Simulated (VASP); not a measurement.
# SnAs (Fm-3m) in VASP: notebook, part 2 of 2

VASP 6.6.1. The steps go on from the part before.

## Step 3: Single point, r2SCAN

This run uses another cell than the first one, of 22.92 Å³/atom.

Contents of POSCAR:

```
SnAs
1.0
    0.0000000000      2.8405000000      2.8405000000
    2.8405000000      0.0000000000      2.8405000000
    2.8405000000      2.8405000000      0.0000000000
Sn As
1 1
Direct
    0.0000000000      0.0000000000      0.0000000000
    0.5000000000      0.5000000000      0.5000000000
```

Contents of INCAR.step1:

```
SYSTEM = SnAs
ALGO = Normal ; EDIFF = 1E-4
ENCUT = 520 ; GGA = PE
ISMEAR = -1 ; LASPH = .True.
LCHARG = .False. ; LREAL = .False.
LWAVE = .True. ; NBANDS = 16
NELM = 80 ; PREC = Accurate
SIGMA = 0.05
```

Contents of INCAR.step2:

```
SYSTEM = SnAs
ALGO = Normal ; EDIFF = 1E-6
ENCUT = 520 ; ISIF = 2
ISMEAR = -1 ; ISTART = 1
LASPH = .True. ; LCHARG = .False.
LMIXTAU = .True. ; LREAL = .False.
LWAVE = .False. ; METAGGA = R2SCAN
NBANDS = 16 ; NELM = 80
PREC = Accurate ; SIGMA = 0.05
```

Contents of KPOINTS:

```
k-points
0
Gamma
  11 11 11
  0 0 0
```

Potentials or basis: VASP PAW PBE potentials, release 64 (Sn_d, As).

Command:

```sh
> cat potpaw_PBE.64/Sn_d/POTCAR potpaw_PBE.64/As/POTCAR > POTCAR
> cp INCAR.step1 INCAR
> mpirun -np 1 vasp_std > vasp.out
> cp INCAR.step2 INCAR
> mpirun -np 1 vasp_std > vasp.out
```

OUTCAR:

```text
SYSTEM = SnAs
   EDIFF = 1E-6
   ENCUT = 520
   ISIF = 2
   ISMEAR = -1
   ISTART = 1
   LASPH = .True.
   LREAL = .False.
   METAGGA = R2SCAN
   NELM = 80
   PREC = Accurate

 ion  position               nearest neighbor table
   1  0.000  0.000  0.000-   2 2.84   2 2.84   2 2.84   2 2.84   2 2.84   2 2.84
   2  0.500  0.500  0.500-   1 2.84   1 2.84   1 2.84   1 2.84   1 2.84   1 2.84

  LATTYP: Found a face centered cubic cell.
 ALAT       =     5.6810000000

  Lattice vectors:

 A1 = (   0.0000000000,   2.8405000000,   2.8405000000)
 A2 = (   2.8405000000,   0.0000000000,   2.8405000000)
 A3 = (   2.8405000000,   2.8405000000,   0.0000000000)

Analysis of symmetry for initial positions (statically):
=====================================================================
 Subroutine PRICEL returns:
 Original cell was already a primitive cell.

 Routine SETGRP: Setting up the symmetry group for a
 face centered cubic supercell.

 Subroutine GETGRP returns: Found 48 space group operations
 (whereof 48 operations were pure point group operations)
 out of a pool of 48 trial point group operations.

The static configuration has the point symmetry O_h .

Analysis of symmetry for dynamics (positions and initial velocities):
=====================================================================
 Subroutine PRICEL returns:
 Original cell was already a primitive cell.

 Routine SETGRP: Setting up the symmetry group for a
 face centered cubic supercell.

 Subroutine GETGRP returns: Found 48 space group operations
 (whereof 48 operations were pure point group operations)
 out of a pool of 48 trial point group operations.

The dynamic configuration has the point symmetry O_h .

 Subroutine INISYM returns: Found 48 space group operations
 (whereof 48 operations are pure point group operations),
 and found     1 'primitive' translations

----------------------------------------------------------------------------------------

                                     Primitive cell

[... 111 lines left out ...]
  volume/ion in A,a.u.               =      22.92       154.66
  Fermi-wavevector in a.u.,A,eV,Ry     =   1.220641  2.306677 20.272193  1.489964
  Thomas-Fermi vector in A             =   2.355851
   LORBIT       =      0    0 simple, 1 ext, 2 COOP (PROOUT), +10 PAW based schemes
   METAGGA = R2SCAN    functional components
   LHFCALC =     F    Hartree Fock is set to
   AEXX    =    0.0000 exact exchange contribution
   IVDW    =     0    specifies the selected vdW correction
   LEPSILON=     F    determine dielectric tensor
   LRPA    =     F    only Hartree local field effects (RPA)
 non-spin polarized calculation
  energy-cutoff  :      520.00
  volume of cell :       45.84
 maximum number of plane-waves:      1252
 NGX is ok and might be reduce to    30
   NGX = 15   NGY = 15   NGZ = 15

 number of electron      18.9999997 magnetization

 Free energy of the ion-electron system (eV)
  ---------------------------------------------------
  ext. energy  EPLUGINS =         0.00000000
  ---------------------------------------------------
  free energy    TOTEN  =       -39.54490371 eV

  energy without entropy =      -39.54062318  energy(sigma->0) =      -39.54276345

 E-fermi :   7.3839     XC(G=0): -11.0840

 val. band max:        7.3802135759   @ k =  -0.3636   0.1818   0.0000
 cond. band min:       7.3947687603   @ k =  -0.2727   0.3636   0.0909
 fundamental gap:      0.0145551844
 Fermi energy:         7.3838518084

 k-point     1 :       0.0000    0.0000    0.0000
  band No.  band energies     occupation
      1     -15.0853      2.00000
      2     -15.0853      2.00000
      3     -15.0650      2.00000
      4     -15.0650      2.00000
      5     -15.0650      2.00000
      6      -6.7292      2.00000
[... 433 lines left out ...]
      3     -15.0617      2.00000
      4     -15.0535      2.00000
      5     -15.0483      2.00000
      6      -5.6353      2.00000
[... 8 lines left out ...]
     15      15.0566      0.00000
     16      17.9490      0.00000

 [... further k-points ...]

------------------------ aborting loop because EDIFF is reached ----------------------------------------

  FORCE on cell =-STRESS in cart. coord.  units (eV):
  Direction    XX          YY          ZZ          XY          YZ          ZX
  --------------------------------------------------------------------------------------
  -------------------------------------------------------------------------------------
  Total        0.8201059      0.8201059      0.8201059     -0.0000000     -0.0000000      0.0000000
  in kB       28.6659373     28.6659373     28.6659373     -0.0000000     -0.0000000      0.0000000
  external PRESSURE =      28.6659373 kB  Pullay stress =       0.0000000 kB

 VOLUME and BASIS-vectors are now :
 -----------------------------------------------------------------------------
  energy-cutoff  :      520.00
  volume of cell :       45.84
      direct lattice vectors                 reciprocal lattice vectors
     0.000000000  2.840500000  2.840500000    -0.176025348  0.176025348  0.176025348
     2.840500000  0.000000000  2.840500000     0.176025348 -0.176025348  0.176025348
     2.840500000  2.840500000  0.000000000     0.176025348  0.176025348 -0.176025348

 POSITION                                       TOTAL-FORCE (eV/Angst)
 -----------------------------------------------------------------------------------
      0.00000      0.00000      0.00000         0.000000     -0.000000      0.000000
      2.84050      2.84050      2.84050        -0.000000      0.000000      0.000000
 -----------------------------------------------------------------------------------
    total drift:                               -0.000000      0.000000      0.000000

  FREE ENERGIE OF THE ION-ELECTRON SYSTEM (eV)
  ---------------------------------------------------
  free  energy   TOTEN  =       -39.5449037116 eV

  energy  without entropy=      -39.5406231848  energy(sigma->0) =      -39.54276345
```

OUTCAR.step1:

```text
SYSTEM = SnAs
   EDIFF = 1E-4
   ENCUT = 520
   GGA = PE
   ISMEAR = -1
   LASPH = .True.
   LREAL = .False.
[... 676 lines left out ...]
      0.00000      0.00000      0.00000         0.000000      0.000000      0.000000
      2.84050      2.84050      2.84050        -0.000000     -0.000000     -0.000000
 -----------------------------------------------------------------------------------
    total drift:                               -0.000000      0.000000      0.000000

  FREE ENERGIE OF THE ION-ELECTRON SYSTEM (eV)
  ---------------------------------------------------
  free  energy   TOTEN  =        -8.5979867146 eV

  energy  without entropy=       -8.5938160819  energy(sigma->0) =       -8.59590140
```

Run time: 78 s. Hardware: 1 thread of Intel Xeon 6975P-C (Granite Rapids), shared host; peak memory 0.19 GiB.

What came out:

* Free energy: -39.5449 eV
* Pressure: 2.9 GPa
* Band gap on the k mesh: zero (an odd number of electrons rules out a gap without spin polarisation)

Caveat: the PAW data sets were made with another functional, which shifts forces and pressure a little; spin-orbit coupling is left out, which moves the levels of the heavy elements; an odd number of electrons without spin polarisation forces a metal; a magnetic or distorted state may lie lower.

## Step 4: Single point, r2SCAN, collinear spin, zero start

Contents of POSCAR:

```
SnAs
1.0
    0.0000000000      2.7424725970      2.7424725970
    2.7424725970      0.0000000000      2.7424725970
    2.7424725970      2.7424725970      0.0000000000
Sn As
1 1
Direct
    0.0000000000      0.0000000000      0.0000000000
    0.5000000000      0.5000000000      0.5000000000
```

Contents of INCAR.step1:

```
PREC = Accurate ; ENCUT = 520
ISMEAR = -1 ; SIGMA = 0.05
LREAL = False ; LASPH = True
NELM = 150 ; ISPIN = 2
MAGMOM = 0 0 ; NBANDS = 20
GGA = PE ; ALGO = Normal
EDIFF = 1E-4 ; LWAVE = True
LCHARG = False
```

Contents of INCAR.step2:

```
PREC = Accurate ; ENCUT = 520
EDIFF = 1E-6 ; ISMEAR = -1
SIGMA = 0.05 ; LREAL = False
LASPH = True ; NELM = 150
ALGO = Normal ; ISIF = 2
LWAVE = False ; LCHARG = False
ISPIN = 2 ; MAGMOM = 0 0
LORBIT = 11 ; METAGGA = R2SCAN
LMIXTAU = True ; NBANDS = 20
ISTART = 1
```

Contents of KPOINTS:

```
Automatic mesh
0
Gamma
  11 11 11
```

Potentials or basis: VASP PAW PBE potentials, release 64 (Sn_d, As).

Command:

```sh
> cat potpaw_PBE.64/Sn_d/POTCAR potpaw_PBE.64/As/POTCAR > POTCAR
> cp INCAR.step1 INCAR
> mpirun -np 1 vasp_std > vasp.out
> cp INCAR.step2 INCAR
> mpirun -np 1 vasp_std > vasp.out
```

OUTCAR:

```text
PREC = Accurate
   ENCUT = 520
   EDIFF = 1E-6
   ISMEAR = -1
   LREAL = False
   LASPH = True
   NELM = 150
   ISIF = 2
   ISPIN = 2
   LORBIT = 11
   METAGGA = R2SCAN
   ISTART = 1

 ion  position               nearest neighbor table
   1  0.000  0.000  0.000-   2 2.74   2 2.74   2 2.74   2 2.74   2 2.74   2 2.74
   2  0.500  0.500  0.500-   1 2.74   1 2.74   1 2.74   1 2.74   1 2.74   1 2.74

  LATTYP: Found a face centered cubic cell.
 ALAT       =     5.4849451940

  Lattice vectors:

 A1 = (   0.0000000000,   2.7424725970,   2.7424725970)
 A2 = (   2.7424725970,   0.0000000000,   2.7424725970)
 A3 = (   2.7424725970,   2.7424725970,   0.0000000000)

Analysis of symmetry for initial positions (statically):
=====================================================================
 Subroutine PRICEL returns:
 Original cell was already a primitive cell.

 Routine SETGRP: Setting up the symmetry group for a
 face centered cubic supercell.

 Subroutine GETGRP returns: Found 48 space group operations
 (whereof 48 operations were pure point group operations)
 out of a pool of 48 trial point group operations.

The static configuration has the point symmetry O_h .

Analysis of symmetry for dynamics (positions and initial velocities):
=====================================================================
 Subroutine PRICEL returns:
 Original cell was already a primitive cell.

 Routine SETGRP: Setting up the symmetry group for a
 face centered cubic supercell.

 Subroutine GETGRP returns: Found 48 space group operations
 (whereof 48 operations were pure point group operations)
 out of a pool of 48 trial point group operations.

The dynamic configuration has the point symmetry O_h .

Analysis of structural, dynamic, and magnetic symmetry:
=====================================================================
 Subroutine PRICEL returns:
 Original cell was already a primitive cell.

 Routine SETGRP: Setting up the symmetry group for a
 face centered cubic supercell.

 Subroutine GETGRP returns: Found 48 space group operations
 (whereof 48 operations were pure point group operations)
 out of a pool of 48 trial point group operations.

The overall configuration has the point symmetry O_h .

 Subroutine INISYM returns: Found 48 space group operations
 (whereof 48 operations are pure point group operations),
 and found     1 'primitive' translations

----------------------------------------------------------------------------------------

                                     Primitive cell

  volume of cell :      41.2531

  direct lattice vectors                    reciprocal lattice vectors
     0.000000000  2.742472597  2.742472597    -0.182317227  0.182317227  0.182317227
     2.742472597  0.000000000  2.742472597     0.182317227 -0.182317227  0.182317227
     2.742472597  2.742472597  0.000000000     0.182317227  0.182317227 -0.182317227

  length of vectors
     3.878441941  3.878441941  3.878441941     0.315782701  0.315782701  0.315782701

  position of ions in fractional coordinates (direct lattice)
     0.000000000  0.000000000  0.000000000
     0.500000000  0.500000000  0.500000000

  ion indices of the primitive-cell ions
   primitive index   ion index
[... 66 lines left out ...]
   ISTART =      1    job   : 0-new  1-cont  2-samecut
   ICHARG =      0    charge: 1-file 2-atom 10-const
   ISPIN  =      2    spin polarized calculation?
   LNONCOLLINEAR =      F non collinear calculations
   LSORBIT =      F    spin-orbit coupling
   LASPH  =      T    aspherical Exc in radial PAW
   ENCUT  =  520.0 eV  38.22 Ry    6.18 a.u.   7.21  7.21  7.21*2*pi/ulx,y,z
   NELM   =    150;   NELMIN=  2; NELMDL=  0     # of ELM steps
   EDIFF  = 0.1E-05   stopping-criterion for ELM
   LREAL  =      F    real-space projection
   EDIFFG = 0.1E-04   stopping-criterion for IOM
   NSW    =      0    number of steps for IOM
   IBRION =     -1    ionic relax: 0-MD 1-quasi-New 2-CG
   NFREE  =      0    steps in history (QN), initial steepest desc. (CG)
   ISIF   =      2    stress and relaxation
   ISYM   =      2    0-nonsym 1-usesym 2-fastsym
   POTIM  = 0.5000    time-step for ionic-motion
   TEBEG  =    0.0;   TEEND  =   0.0 temperature during run
   PSTRESS=    0.0 pullay stress
   NELECT =      19.0000    total number of electrons
   NUPDOWN=      -1.0000    fix difference up-down
   EMIN   =  10.00;   EMAX   =-10.00  energy-range for DOS
   EFERMI =   0.00;   METHOD = LEGACY
   ISMEAR =    -1;   SIGMA  =   0.05  broadening in eV -4-tet -1-fermi 0-gaus
   EFERMI_NEDOS =   21; number of points for ismear=-14 and -15
   IALGO  =     38    algorithm
   IMIX   =      4    mixing-type and parameters
     AMIX     =   0.40;   BMIX     =  1.00
     AMIX_MAG =   1.60;   BMIX_MAG =  1.00
  volume/ion in A,a.u.               =      20.63       139.19
  Fermi-wavevector in a.u.,A,eV,Ry     =   1.264272  2.389127 21.747319  1.598383
  Thomas-Fermi vector in A             =   2.397585
   LORBIT       =     11    0 simple, 1 ext, 2 COOP (PROOUT), +10 PAW based schemes
   METAGGA = R2SCAN    functional components
   LHFCALC =     F    Hartree Fock is set to
   AEXX    =    0.0000 exact exchange contribution
   IVDW    =     0    specifies the selected vdW correction
   LEPSILON=     F    determine dielectric tensor
   LRPA    =     F    only Hartree local field effects (RPA)
 spin polarized calculation
  energy-cutoff  :      520.00
  volume of cell :       41.25
 maximum number of plane-waves:      1139
 NGX is ok and might be reduce to    30
   NGX = 15   NGY = 15   NGZ = 15

 number of electron      18.9999992 magnetization      -0.0000002

 number of electron      18.9999992 magnetization       0.0000002

 Free energy of the ion-electron system (eV)
  ---------------------------------------------------
  ext. energy  EPLUGINS =         0.00000000
  ---------------------------------------------------
  free energy    TOTEN  =       -39.31132150 eV

  energy without entropy =      -39.30732602  energy(sigma->0) =      -39.30932376

 E-fermi :   8.8496     XC(G=0): -11.6202

 val. band max:        8.8125575874   @ k =  -0.3636   0.1818   0.0000
 cond. band min:       8.8611145260   @ k =  -0.2727   0.3636   0.0909
 fundamental gap:      0.0485569386
 Fermi energy:         8.8495850280

 spin component 1

 k-point     1 :       0.0000    0.0000    0.0000
  band No.  band energies     occupation
      1     -13.8198      1.00000
      2     -13.8198      1.00000
      3     -13.7910      1.00000
      4     -13.7910      1.00000
      5     -13.7910      1.00000
      6      -6.2938      1.00000
[... 541 lines left out ...]
     19      23.9613      0.00000
     20      25.2565      0.00000

 [... further k-points ...]

 spin component 2

 k-point     1 :       0.0000    0.0000    0.0000
  band No.  band energies     occupation
      1     -13.8198      1.00000
      2     -13.8198      1.00000
      3     -13.7910      1.00000
      4     -13.7910      1.00000
      5     -13.7910      1.00000
      6      -6.2938      1.00000
[... 541 lines left out ...]
     19      23.9613      0.00000
     20      25.2565      0.00000

 [... further k-points ...]

------------------------ aborting loop because EDIFF is reached ----------------------------------------

  FORCE on cell =-STRESS in cart. coord.  units (eV):
  Direction    XX          YY          ZZ          XY          YZ          ZX
  --------------------------------------------------------------------------------------
  -------------------------------------------------------------------------------------
  Total        3.7160732      3.7160732      3.7160732     -0.0000000      0.0000000      0.0000000
  in kB      144.3237997    144.3237997    144.3237997     -0.0000000      0.0000000      0.0000000
  external PRESSURE =     144.3237997 kB  Pullay stress =       0.0000000 kB

 VOLUME and BASIS-vectors are now :
 -----------------------------------------------------------------------------
  energy-cutoff  :      520.00
  volume of cell :       41.25
      direct lattice vectors                 reciprocal lattice vectors
     0.000000000  2.742472597  2.742472597    -0.182317227  0.182317227  0.182317227
     2.742472597  0.000000000  2.742472597     0.182317227 -0.182317227  0.182317227
     2.742472597  2.742472597  0.000000000     0.182317227  0.182317227 -0.182317227

 POSITION                                       TOTAL-FORCE (eV/Angst)
 -----------------------------------------------------------------------------------
      0.00000      0.00000      0.00000        -0.000000      0.000000     -0.000000
      2.74247      2.74247      2.74247         0.000000     -0.000000      0.000000
 -----------------------------------------------------------------------------------
    total drift:                               -0.000000      0.000000      0.000000

  FREE ENERGIE OF THE ION-ELECTRON SYSTEM (eV)
  ---------------------------------------------------
  free  energy   TOTEN  =       -39.3113215017 eV

  energy  without entropy=      -39.3073260183  energy(sigma->0) =      -39.30932376

 total charge

# of ion       s       p       d       tot
------------------------------------------
    1        1.189   1.094  10.055  12.338
    2        1.253   1.581   0.050   2.885
--------------------------------------------------
tot          2.441   2.675  10.106  15.222

 magnetization (x)

# of ion       s       p       d       tot
------------------------------------------
    1       -0.000  -0.000   0.000  -0.000
    2        0.000   0.000  -0.000   0.000
--------------------------------------------------
tot         -0.000  -0.000   0.000  -0.000
```

Run time: 2.8 min. Hardware: 1 thread of Intel Xeon 6975P-C (Granite Rapids), shared host; peak memory 0.24 GiB.

Results:

```
Free energy                                           : -39.3113 eV
Pressure                                              : 14.4 GPa
Net moment                                            : 0.00 μB per cell
Valence electrons inside the program's atomic spheres : Sn 12.34; As 2.88
```

Caveat: the cell stands under pressure; no moment was typed at the start, so none could form; the PAW data sets were made with another functional, which shifts forces and pressure a little; spin-orbit coupling is left out, which moves the levels of the heavy elements.

## Step 5: Overview

```tsv
spin	cell	gap on the mesh (eV)	pressure (GPa)
off	a = 3.878 Å, angles 60.0°, 2 atoms	none	14.4
off	a = 4.017 Å, angles 60.0°, 2 atoms	none	2.9
collinear, zero start	a = 3.878 Å, angles 60.0°, 2 atoms	none	14.4
```

Alike in all rows: task single point; level r2SCAN; potentials or basis VASP PAW PBE potentials, release 64 (Sn_d, As); k mesh 11 × 11 × 11; cutoff (eV) 520; smearing fermi-dirac 0.05 eV.

Caveats: the PAW data sets were made with another functional, which shifts forces and pressure a little; spin-orbit coupling is left out, which moves the levels of the heavy elements; the cell stands under pressure (at least some runs); an odd number of electrons without spin polarisation forces a metal (at least some runs); a magnetic or distorted state may lie lower (at least some runs); no moment was typed at the start, so none could form (at least some runs).

Total energies depend on the potentials used, so only differences within one code and one set of settings carry meaning.

The gap in the log of VASP goes by the Fermi energy; the results here count the filled bands.